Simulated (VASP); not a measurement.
# La3TlC (Pm-3m) in VASP: single point with PBEsol

Aim: the single point of La3TlC with PBEsol.

All numbers are computed with VASP 6.6.1; they aren't measurements. Logs are shortened: lines on timing, memory, paths and dates and some standing lists are left out, and cuts for length are marked.

### Step 1. The cell of the first run

The structure is cubic, space group Pm-3m (No. 221). The conventional cell has a = 5.241 Å, b = 5.241 Å, c = 5.241 Å, α = 90.00°, β = 90.00°, γ = 90.00°. La (site symmetry 4/mmm) has 2 C at 2.62 Å within 3.5 Å. Tl (site symmetry m-3m) has 12 La at 3.71 Å and 8 C at 4.54 Å within 4.9 Å. Within 3.5 Å of C (site symmetry m-3m) lie 6 La at 2.62 Å.

### Step 2. Single point, PBEsol

Input file INCAR:

```
SYSTEM = La3TlC
PREC = Accurate
ENCUT = 520
EDIFF = 1E-6
ISMEAR = -1
SIGMA = 0.1
LREAL = .False.
LASPH = .True.
NELM = 80
ALGO = Normal
ISIF = 2
LWAVE = .False.
LCHARG = .False.
GGA = PS
NBANDS = 33
```

Input file KPOINTS:

```
regular mesh
0
Gamma
  5 5 5
  0 0 0
```

Input file POSCAR:

```
La3TlC
1.0
    5.2407730000      0.0000000000      0.0000000000
    0.0000000000      5.2407730000      0.0000000000
    0.0000000000      0.0000000000      5.2407730000
La Tl C
3 1 1
Direct
    0.5000000000      0.0000000000      0.5000000000
    0.0000000000      0.5000000000      0.5000000000
    0.5000000000      0.5000000000      0.0000000000
    0.0000000000      0.0000000000      0.0000000000
    0.5000000000      0.5000000000      0.5000000000
```

Potentials or basis: VASP PAW PBE potentials, release 64 (La, Tl_d, C).

Started as:

```console
cat potpaw_PBE.64/La/POTCAR potpaw_PBE.64/Tl_d/POTCAR potpaw_PBE.64/C/POTCAR > POTCAR
mpirun -np 1 vasp_std > vasp.out
```

OUTCAR:

```text
SYSTEM = La3TlC
   PREC = Accurate
   ENCUT = 520
   EDIFF = 1E-6
   ISMEAR = -1
   LREAL = .False.
   LASPH = .True.
   NELM = 80
   ISIF = 2
   GGA = PS

 ion  position               nearest neighbor table
   1  0.500  0.000  0.500-   5 2.62   5 2.62   4 3.71   4 3.71   4 3.71   4 3.71
   2  0.000  0.500  0.500-   5 2.62   5 2.62   4 3.71   4 3.71   4 3.71   4 3.71
   3  0.500  0.500  0.000-   5 2.62   5 2.62   4 3.71   4 3.71   4 3.71   4 3.71
   4  0.000  0.000  0.000-   1 3.71   2 3.71   3 3.71   1 3.71   2 3.71   2 3.71   3 3.71   2 3.71
                             1 3.71   3 3.71   1 3.71   3 3.71
   5  0.500  0.500  0.500-   1 2.62   2 2.62   3 2.62   3 2.62   1 2.62   2 2.62

  LATTYP: Found a simple cubic cell.
 ALAT       =     5.2407730000

  Lattice vectors:

 A1 = (   5.2407730000,   0.0000000000,   0.0000000000)
 A2 = (   0.0000000000,   5.2407730000,   0.0000000000)
 A3 = (   0.0000000000,   0.0000000000,   5.2407730000)

Analysis of symmetry for initial positions (statically):
=====================================================================
 Subroutine PRICEL returns:
 Original cell was already a primitive cell.

 Routine SETGRP: Setting up the symmetry group for a
 simple cubic supercell.

 Subroutine GETGRP returns: Found 48 space group operations
 (whereof 48 operations were pure point group operations)
 out of a pool of 48 trial point group operations.

The static configuration has the point symmetry O_h .

Analysis of symmetry for dynamics (positions and initial velocities):
=====================================================================
 Subroutine PRICEL returns:
 Original cell was already a primitive cell.

 Routine SETGRP: Setting up the symmetry group for a
 simple cubic supercell.

 Subroutine GETGRP returns: Found 48 space group operations
 (whereof 48 operations were pure point group operations)
 out of a pool of 48 trial point group operations.

The dynamic configuration has the point symmetry O_h .

 Subroutine INISYM returns: Found 48 space group operations
 (whereof 48 operations are pure point group operations),
 and found     1 'primitive' translations
[... 78 lines left out ...]
   ISTART =      0    job   : 0-new  1-cont  2-samecut
   ICHARG =      2    charge: 1-file 2-atom 10-const
   ISPIN  =      1    spin polarized calculation?
   LNONCOLLINEAR =      F non collinear calculations
   LSORBIT =      F    spin-orbit coupling
   LASPH  =      T    aspherical Exc in radial PAW
   ENCUT  =  520.0 eV  38.22 Ry    6.18 a.u.   9.74  9.74  9.74*2*pi/ulx,y,z
   NELM   =     80;   NELMIN=  2; NELMDL= -5     # of ELM steps
   EDIFF  = 0.1E-05   stopping-criterion for ELM
   LREAL  =      F    real-space projection
   EDIFFG = 0.1E-04   stopping-criterion for IOM
   NSW    =      0    number of steps for IOM
   IBRION =     -1    ionic relax: 0-MD 1-quasi-New 2-CG
   NFREE  =      0    steps in history (QN), initial steepest desc. (CG)
   ISIF   =      2    stress and relaxation
   ISYM   =      2    0-nonsym 1-usesym 2-fastsym
   POTIM  = 0.5000    time-step for ionic-motion
   TEBEG  =    0.0;   TEEND  =   0.0 temperature during run
   PSTRESS=    0.0 pullay stress
   NELECT =      50.0000    total number of electrons
   NUPDOWN=      -1.0000    fix difference up-down
   EMIN   =  10.00;   EMAX   =-10.00  energy-range for DOS
   EFERMI =   0.00;   METHOD = LEGACY
   ISMEAR =    -1;   SIGMA  =   0.10  broadening in eV -4-tet -1-fermi 0-gaus
   EFERMI_NEDOS =   21; number of points for ismear=-14 and -15
   IALGO  =     38    algorithm
   IMIX   =      4    mixing-type and parameters
     AMIX     =   0.40;   BMIX     =  1.00
     AMIX_MAG =   1.60;   BMIX_MAG =  1.00
  volume/ion in A,a.u.               =      28.79       194.27
  Fermi-wavevector in a.u.,A,eV,Ry     =   1.150808  2.174712 18.018994  1.324359
  Thomas-Fermi vector in A             =   2.287469
   LORBIT       =      0    0 simple, 1 ext, 2 COOP (PROOUT), +10 PAW based schemes
   GGA     = PS    functional components
   LHFCALC =     F    Hartree Fock is set to
   AEXX    =    0.0000 exact exchange contribution
   IVDW    =     0    specifies the selected vdW correction
   LEPSILON=     F    determine dielectric tensor
   LRPA    =     F    only Hartree local field effects (RPA)
 non-spin polarized calculation
  energy-cutoff  :      520.00
  volume of cell :      143.94
 maximum number of plane-waves:      3887
 NGX is ok and might be reduce to    40
   NGX = 19   NGY = 19   NGZ = 19

 number of electron      49.9999999 magnetization

 Free energy of the ion-electron system (eV)
  ---------------------------------------------------
  ext. energy  EPLUGINS =         0.00000000
  ---------------------------------------------------
  free energy    TOTEN  =       -29.80710896 eV

  energy without entropy =      -29.68467422  energy(sigma->0) =      -29.74589159

 E-fermi :   7.2746     XC(G=0):  -9.9892

 val. band max:        7.1725973628   @ k =   0.2000   0.2000   0.0000
 cond. band min:       7.3050306767   @ k =   0.0000   0.0000   0.0000
 fundamental gap:      0.1324333139
 Fermi energy:         7.2745585043

 k-point     1 :       0.0000    0.0000    0.0000
  band No.  band energies     occupation
      1     -25.2146      2.00000
      2     -24.9786      2.00000
      3     -24.9786      2.00000
      4      -9.4245      2.00000
      5      -9.4245      2.00000
      6      -9.4245      2.00000
[... 349 lines left out ...]
     32       9.4343      0.00000
     33       9.4869      0.00000

------------------------ aborting loop because EDIFF is reached ----------------------------------------

  FORCE on cell =-STRESS in cart. coord.  units (eV):
  Direction    XX          YY          ZZ          XY          YZ          ZX
  --------------------------------------------------------------------------------------
  -------------------------------------------------------------------------------------
  Total       -2.3300614     -2.3300614     -2.3300614      0.0000000      0.0000000     -0.0000000
  in kB      -25.9353372    -25.9353372    -25.9353372      0.0000000      0.0000000     -0.0000000
  external PRESSURE =     -25.9353372 kB  Pullay stress =       0.0000000 kB

 VOLUME and BASIS-vectors are now :
 -----------------------------------------------------------------------------
  energy-cutoff  :      520.00
  volume of cell :      143.94
      direct lattice vectors                 reciprocal lattice vectors
     5.240773000  0.000000000  0.000000000     0.190811546  0.000000000  0.000000000
     0.000000000  5.240773000  0.000000000     0.000000000  0.190811546  0.000000000
     0.000000000  0.000000000  5.240773000     0.000000000  0.000000000  0.190811546

 POSITION                                       TOTAL-FORCE (eV/Angst)
 -----------------------------------------------------------------------------------
      2.62039      0.00000      2.62039         0.000000      0.000000      0.000000
      0.00000      2.62039      2.62039         0.000000      0.000000      0.000000
      2.62039      2.62039      0.00000         0.000000      0.000000      0.000000
      0.00000      0.00000      0.00000         0.000000      0.000000      0.000000
      2.62039      2.62039      2.62039         0.000000      0.000000      0.000000
 -----------------------------------------------------------------------------------
    total drift:                                0.000000     -0.000000     -0.000000

  FREE ENERGIE OF THE ION-ELECTRON SYSTEM (eV)
  ---------------------------------------------------
  free  energy   TOTEN  =       -29.8071089581 eV

  energy  without entropy=      -29.6846742179  energy(sigma->0) =      -29.74589159
```

stdout:

```text
POSCAR found type information on POSCAR LaTlC
 POSCAR found :  3 types and       5 ions
 scaLAPACK will be used
 -----------------------------------------------------------------------------
|                                                                             |
|                                                                             |
|     You enforced a specific xc type in the INCAR file but a different       |
|     I HOPE YOU KNOW WHAT YOU ARE DOING!                                     |
|                                                                             |
 -----------------------------------------------------------------------------

 LDA part: xc-table for (Slater+PW92), standard interpolation
 POSCAR, INCAR and KPOINTS ok, starting setup
 FFT: planning ... GRIDC
 FFT: planning ... GRID_SOFT
 FFT: planning ... GRID
 WAVECAR not read
 entering main loop
```

It took 2 min on 1 thread of AMD EPYC 7R13, shared host; peak memory 0.24 GiB.

What came out:

| Item | Value |
| --- | --- |
| Free energy | -29.8071 eV |
| Pressure | -2.6 GPa |
| Band gap on the k mesh | zero (bands 25 and 26 overlap by 0.27 eV) |

Levels at points of the mesh, in eV from the Fermi level:
| k point | band 22 | band 23 | band 24 | band 25 | band 26 | band 27 | band 28 | band 29 |
| --- | --- | --- | --- | --- | --- | --- | --- | --- |
| (0.00, 0.00, 0.00) | -0.42 | -0.42 | -0.42 | 0.03 | 0.03 | 0.03 | 1.05 | 1.05 |

Caveat: the PAW data sets were made with another functional, which shifts forces and pressure a little; spin-orbit coupling is left out, which moves the levels of the heavy elements.

The gap in the log of VASP goes by the Fermi energy; the results here count the filled bands.